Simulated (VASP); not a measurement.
# GaFe3 (Pm-3m) in VASP: single point with PBEsol

Aim: the single point of GaFe3 with PBEsol.

Program: VASP 6.6.1. These are calculated values, not measurements. Logs are shortened: lines on timing, memory, paths and dates and some standing lists are left out, and cuts for length are marked.

## Step 1: The cell of the first run

Symmetry: Pm-3m, No. 221, cubic system. The conventional cell has a = 3.596 Å, b = 3.596 Å, c = 3.596 Å, α = 90.00°, β = 90.00°, γ = 90.00°. Within 3.4 Å of Ga (site symmetry m-3m) lie 12 Fe at 2.54 Å. Within 3.4 Å of Fe (site symmetry 4/mmm) lie 4 Ga at 2.54 Å and 8 Fe at 2.54 Å.

## Step 2: Single point, PBEsol, collinear spin, ferromagnetic start

INCAR

```
PREC     = Accurate       # precision mode
ENCUT    = 520            # plane-wave cutoff, eV
EDIFF    = 1E-6           # SCF threshold, eV
ISMEAR   = -1             # smearing method
SIGMA    = 0.1            # smearing width, eV
LREAL    = F              # projectors in reciprocal space
LASPH    = T              # aspherical terms in the spheres
NELM     = 150            # most SCF steps
ALGO     = Normal         # electronic algorithm
ISIF     = 2              # what is computed and relaxed
LWAVE    = F              # write WAVECAR
LCHARG   = F              # write CHGCAR
ISPIN    = 2              # spin polarisation
MAGMOM   = 0 3.5 3.5 3.5  # initial moments
LORBIT   = 11             # projections on sites
LMAXMIX  = 4              # l up to which the mixer works
GGA      = PS             # functional
NBANDS   = 30             # bands
```

KPOINTS

```
Automatic mesh
0
Gamma
  11 11 11
```

POSCAR

```
GaFe3
1.0
    3.5960437675      0.0000000000      0.0000000000
    0.0000000000      3.5960437675      0.0000000000
    0.0000000000      0.0000000000      3.5960437675
Ga Fe
1 3
Direct
    0.0000000000      0.0000000000      0.0000000000
    0.0000000000      0.5000000000      0.5000000000
    0.5000000000      0.0000000000      0.5000000000
    0.5000000000      0.5000000000      0.0000000000
```

Potentials or basis: VASP PAW PBE potentials, release 64 (Ga_d, Fe).

On the command line:

```
cat potpaw_PBE.64/Ga_d/POTCAR potpaw_PBE.64/Fe/POTCAR > POTCAR
mpirun -np 1 vasp_std > vasp.out
```

OUTCAR:

```text
PREC = Accurate
   ENCUT = 520
   EDIFF = 1E-6
   ISMEAR = -1
   LREAL = F
   LASPH = T
   NELM = 150
   ISIF = 2
   ISPIN = 2
   LORBIT = 11
   GGA = PS

 ion  position               nearest neighbor table
   1  0.000  0.000  0.000-   2 2.54   3 2.54   4 2.54   2 2.54   3 2.54   2 2.54   4 2.54   2 2.54
                             3 2.54   4 2.54   3 2.54   4 2.54
   2  0.000  0.500  0.500-   1 2.54   3 2.54   4 2.54   1 2.54   4 2.54   1 2.54   3 2.54   1 2.54
                             3 2.54   4 2.54   4 2.54   3 2.54
   3  0.500  0.000  0.500-   1 2.54   2 2.54   4 2.54   1 2.54   4 2.54   2 2.54   4 2.54   4 2.54
                             1 2.54   2 2.54   1 2.54   2 2.54
   4  0.500  0.500  0.000-   1 2.54   2 2.54   3 2.54   2 2.54   3 2.54   1 2.54   3 2.54   3 2.54
                             1 2.54   2 2.54   2 2.54   1 2.54

  LATTYP: Found a simple cubic cell.
 ALAT       =     3.5960437675

  Lattice vectors:

 A1 = (   3.5960437675,   0.0000000000,   0.0000000000)
 A2 = (   0.0000000000,   3.5960437675,   0.0000000000)
 A3 = (   0.0000000000,   0.0000000000,   3.5960437675)

Analysis of symmetry for initial positions (statically):
=====================================================================
 Subroutine PRICEL returns:
 Original cell was already a primitive cell.

 Routine SETGRP: Setting up the symmetry group for a
 simple cubic supercell.

 Subroutine GETGRP returns: Found 48 space group operations
 (whereof 48 operations were pure point group operations)
 out of a pool of 48 trial point group operations.

The static configuration has the point symmetry O_h .

Analysis of symmetry for dynamics (positions and initial velocities):
=====================================================================
 Subroutine PRICEL returns:
 Original cell was already a primitive cell.

 Routine SETGRP: Setting up the symmetry group for a
 simple cubic supercell.

 Subroutine GETGRP returns: Found 48 space group operations
 (whereof 48 operations were pure point group operations)
 out of a pool of 48 trial point group operations.

The dynamic configuration has the point symmetry O_h .

Analysis of structural, dynamic, and magnetic symmetry:
=====================================================================
 Subroutine PRICEL returns:
 Original cell was already a primitive cell.

 Routine SETGRP: Setting up the symmetry group for a
 simple cubic supercell.

 Subroutine GETGRP returns: Found 48 space group operations
 (whereof 48 operations were pure point group operations)
 out of a pool of 48 trial point group operations.

The overall configuration has the point symmetry O_h .

 Subroutine INISYM returns: Found 48 space group operations
 (whereof 48 operations are pure point group operations),
 and found     1 'primitive' translations

----------------------------------------------------------------------------------------

                                     Primitive cell

  volume of cell :      46.5024

  direct lattice vectors                    reciprocal lattice vectors
     3.596043767  0.000000000  0.000000000     0.278083378  0.000000000  0.000000000
     0.000000000  3.596043767  0.000000000     0.000000000  0.278083378  0.000000000
     0.000000000  0.000000000  3.596043767     0.000000000  0.000000000  0.278083378

  length of vectors
     3.596043767  3.596043767  3.596043767     0.278083378  0.278083378  0.278083378

  position of ions in fractional coordinates (direct lattice)
     0.000000000  0.000000000  0.000000000
     0.000000000  0.500000000  0.500000000
     0.500000000  0.000000000  0.500000000
     0.500000000  0.500000000  0.000000000

  ion indices of the primitive-cell ions
   primitive index   ion index
                 1           1
                 2           2
                 3           3
                 4           4

----------------------------------------------------------------------------------------

 KPOINTS: Automatic mesh

Automatic generation of k-mesh.
 Grid dimensions read from file:
 generate k-points for:   11   11   11

 Generating k-lattice:

  Cartesian coordinates                     Fractional coordinates (reciprocal lattice)
     0.025280307  0.000000000  0.000000000     0.090909091  0.000000000  0.000000000
     0.000000000  0.025280307  0.000000000     0.000000000  0.090909091  0.000000000
     0.000000000  0.000000000  0.025280307     0.000000000  0.000000000  0.090909091

  Length of vectors
     0.025280307  0.025280307  0.025280307

  Shift w.r.t. Gamma in fractional coordinates (k-lattice)
     0.000000000  0.000000000  0.000000000

 Subroutine IBZKPT returns following result:
 ===========================================

 Found     56 irreducible k-points:

 Following reciprocal coordinates:
            Coordinates               Weight
  0.000000  0.000000  0.000000      1.000000
  0.090909  0.000000  0.000000      6.000000
  0.181818  0.000000  0.000000      6.000000
  0.272727  0.000000  0.000000      6.000000
  0.363636  0.000000  0.000000      6.000000
  0.454545  0.000000  0.000000      6.000000
[... 16 lines left out ...]
  0.181818  0.090909  0.090909     24.000000
  0.272727  0.090909  0.090909     24.000000
 [... further k-points ...]
   k-points           NKPTS =     56   k-points in BZ     NKDIM =     56   number of bands    NBANDS=     30
   number of dos      NEDOS =    301   number of ions     NIONS =      4
   total plane-waves  NPLWV =  21952
   dimension x,y,z NGX =    28 NGY =   28 NGZ =   28
   dimension x,y,z NGXF=    56 NGYF=   56 NGZF=   56
   ions per type =               1   3
   NGX,Y,Z   is equivalent  to a cutoff of  12.94, 12.94, 12.94 a.u.
   NGXF,Y,Z  is equivalent  to a cutoff of  25.89, 25.89, 25.89 a.u.
 SYSTEM =  unknown system
   PREC   = accura    normal or accurate (medium, high low for compatibility)
   ISTART =      0    job   : 0-new  1-cont  2-samecut
   ICHARG =      2    charge: 1-file 2-atom 10-const
   ISPIN  =      2    spin polarized calculation?
   LNONCOLLINEAR =      F non collinear calculations
   LSORBIT =      F    spin-orbit coupling
   LASPH  =      T    aspherical Exc in radial PAW
   ENCUT  =  520.0 eV  38.22 Ry    6.18 a.u.   6.69  6.69  6.69*2*pi/ulx,y,z
   NELM   =    150;   NELMIN=  2; NELMDL= -5     # of ELM steps
   EDIFF  = 0.1E-05   stopping-criterion for ELM
   LREAL  =      F    real-space projection
   EDIFFG = 0.1E-04   stopping-criterion for IOM
   NSW    =      0    number of steps for IOM
   IBRION =     -1    ionic relax: 0-MD 1-quasi-New 2-CG
   NFREE  =      0    steps in history (QN), initial steepest desc. (CG)
   ISIF   =      2    stress and relaxation
   ISYM   =      2    0-nonsym 1-usesym 2-fastsym
   POTIM  = 0.5000    time-step for ionic-motion
   TEBEG  =    0.0;   TEEND  =   0.0 temperature during run
   PSTRESS=    0.0 pullay stress
   NELECT =      37.0000    total number of electrons
   NUPDOWN=      -1.0000    fix difference up-down
   EMIN   =  10.00;   EMAX   =-10.00  energy-range for DOS
   EFERMI =   0.00;   METHOD = LEGACY
   ISMEAR =    -1;   SIGMA  =   0.10  broadening in eV -4-tet -1-fermi 0-gaus
   EFERMI_NEDOS =   21; number of points for ismear=-14 and -15
   IALGO  =     38    algorithm
   IMIX   =      4    mixing-type and parameters
     AMIX     =   0.40;   BMIX     =  1.00
     AMIX_MAG =   1.60;   BMIX_MAG =  1.00
  volume/ion in A,a.u.               =      11.63        78.45
  Fermi-wavevector in a.u.,A,eV,Ry     =   1.516994  2.866702 31.310677  2.301270
  Thomas-Fermi vector in A             =   2.626309
   LORBIT       =     11    0 simple, 1 ext, 2 COOP (PROOUT), +10 PAW based schemes
   GGA     = PS    functional components
   LHFCALC =     F    Hartree Fock is set to
   AEXX    =    0.0000 exact exchange contribution
   IVDW    =     0    specifies the selected vdW correction
   LEPSILON=     F    determine dielectric tensor
   LRPA    =     F    only Hartree local field effects (RPA)
 spin polarized calculation
  energy-cutoff  :      520.00
  volume of cell :       46.50
 maximum number of plane-waves:      1269
 NGX is ok and might be reduce to    28
   NGX = 13   NGY = 13   NGZ = 13

 number of electron      37.0000000 magnetization      10.5000000

 number of electron      36.9999988 magnetization       6.7500054

 Free energy of the ion-electron system (eV)
  ---------------------------------------------------
  ext. energy  EPLUGINS =         0.00000000
  ---------------------------------------------------
  free energy    TOTEN  =       -30.71224968 eV

  energy without entropy =      -30.63342449  energy(sigma->0) =      -30.67283709

 E-fermi :   6.8367     XC(G=0): -13.3088

 val. band max:        6.8215054005   @ k =   0.1818   0.0000   0.0000
 cond. band min:       6.8419000807   @ k =   0.0000   0.0000   0.0000
 fundamental gap:      0.0203946802
 Fermi energy:         6.8367178141

 spin component 1

 k-point     1 :       0.0000    0.0000    0.0000
  band No.  band energies     occupation
      1      -7.7194      1.00000
      2      -7.7194      1.00000
      3      -7.6681      1.00000
      4      -7.6681      1.00000
      5      -7.6681      1.00000
      6      -3.9197      1.00000
[... 781 lines left out ...]
     29      17.7798      0.00000
     30      18.5973      0.00000

 [... further k-points ...]

 spin component 2

 k-point     1 :       0.0000    0.0000    0.0000
  band No.  band energies     occupation
      1      -7.7338      1.00000
      2      -7.7338      1.00000
      3      -7.6748      1.00000
      4      -7.6748      1.00000
      5      -7.6748      1.00000
      6      -3.7698      1.00000
[... 781 lines left out ...]
     29      18.2549      0.00000
     30      19.2187      0.00000

 [... further k-points ...]

------------------------ aborting loop because EDIFF is reached ----------------------------------------

  FORCE on cell =-STRESS in cart. coord.  units (eV):
  Direction    XX          YY          ZZ          XY          YZ          ZX
  --------------------------------------------------------------------------------------
  -------------------------------------------------------------------------------------
  Total        0.0488731      0.0488731      0.0488731      0.0000000      0.0000000     -0.0000000
  in kB        1.6838599      1.6838599      1.6838599      0.0000000      0.0000000     -0.0000000
  external PRESSURE =       1.6838599 kB  Pullay stress =       0.0000000 kB

 VOLUME and BASIS-vectors are now :
 -----------------------------------------------------------------------------
  energy-cutoff  :      520.00
  volume of cell :       46.50
      direct lattice vectors                 reciprocal lattice vectors
     3.596043767  0.000000000  0.000000000     0.278083378  0.000000000  0.000000000
     0.000000000  3.596043767  0.000000000     0.000000000  0.278083378  0.000000000
     0.000000000  0.000000000  3.596043767     0.000000000  0.000000000  0.278083378

 POSITION                                       TOTAL-FORCE (eV/Angst)
 -----------------------------------------------------------------------------------
      0.00000      0.00000      0.00000         0.000000      0.000000      0.000000
      0.00000      1.79802      1.79802         0.000000      0.000000      0.000000
      1.79802      0.00000      1.79802         0.000000      0.000000      0.000000
      1.79802      1.79802      0.00000         0.000000      0.000000      0.000000
 -----------------------------------------------------------------------------------
    total drift:                               -0.000000      0.000000      0.000000

  FREE ENERGIE OF THE ION-ELECTRON SYSTEM (eV)
  ---------------------------------------------------
  free  energy   TOTEN  =       -30.7122496806 eV

  energy  without entropy=      -30.6334244943  energy(sigma->0) =      -30.67283709

 total charge

# of ion       s       p       d       tot
------------------------------------------
    1        0.896   0.975  10.037  11.908
    2        0.464   0.538   6.281   7.283
    3        0.464   0.538   6.281   7.283
    4        0.464   0.538   6.281   7.283
--------------------------------------------------
tot          2.287   2.590  28.879  33.757

 magnetization (x)

# of ion       s       p       d       tot
------------------------------------------
    1       -0.013  -0.132   0.022  -0.123
    2        0.001  -0.006   2.276   2.271
    3        0.001  -0.006   2.276   2.271
    4        0.001  -0.006   2.276   2.271
--------------------------------------------------
tot         -0.009  -0.149   6.849   6.691
```

It took 3.5 min on 1 thread of Intel Xeon 8259CL, shared host; peak memory 0.25 GiB.

Results:

| Quantity | Value |
| --- | --- |
| Free energy | -30.7122 eV |
| Pressure | 0.2 GPa |
| Net moment | 6.75 μB per cell |
| Site moments | Ga -0.12; Fe +2.27 μB |
| Valence electrons inside the program's atomic spheres | Ga 11.91; Fe 7.28 |

Caveat: the PAW data sets were made with another functional, which shifts forces and pressure a little.
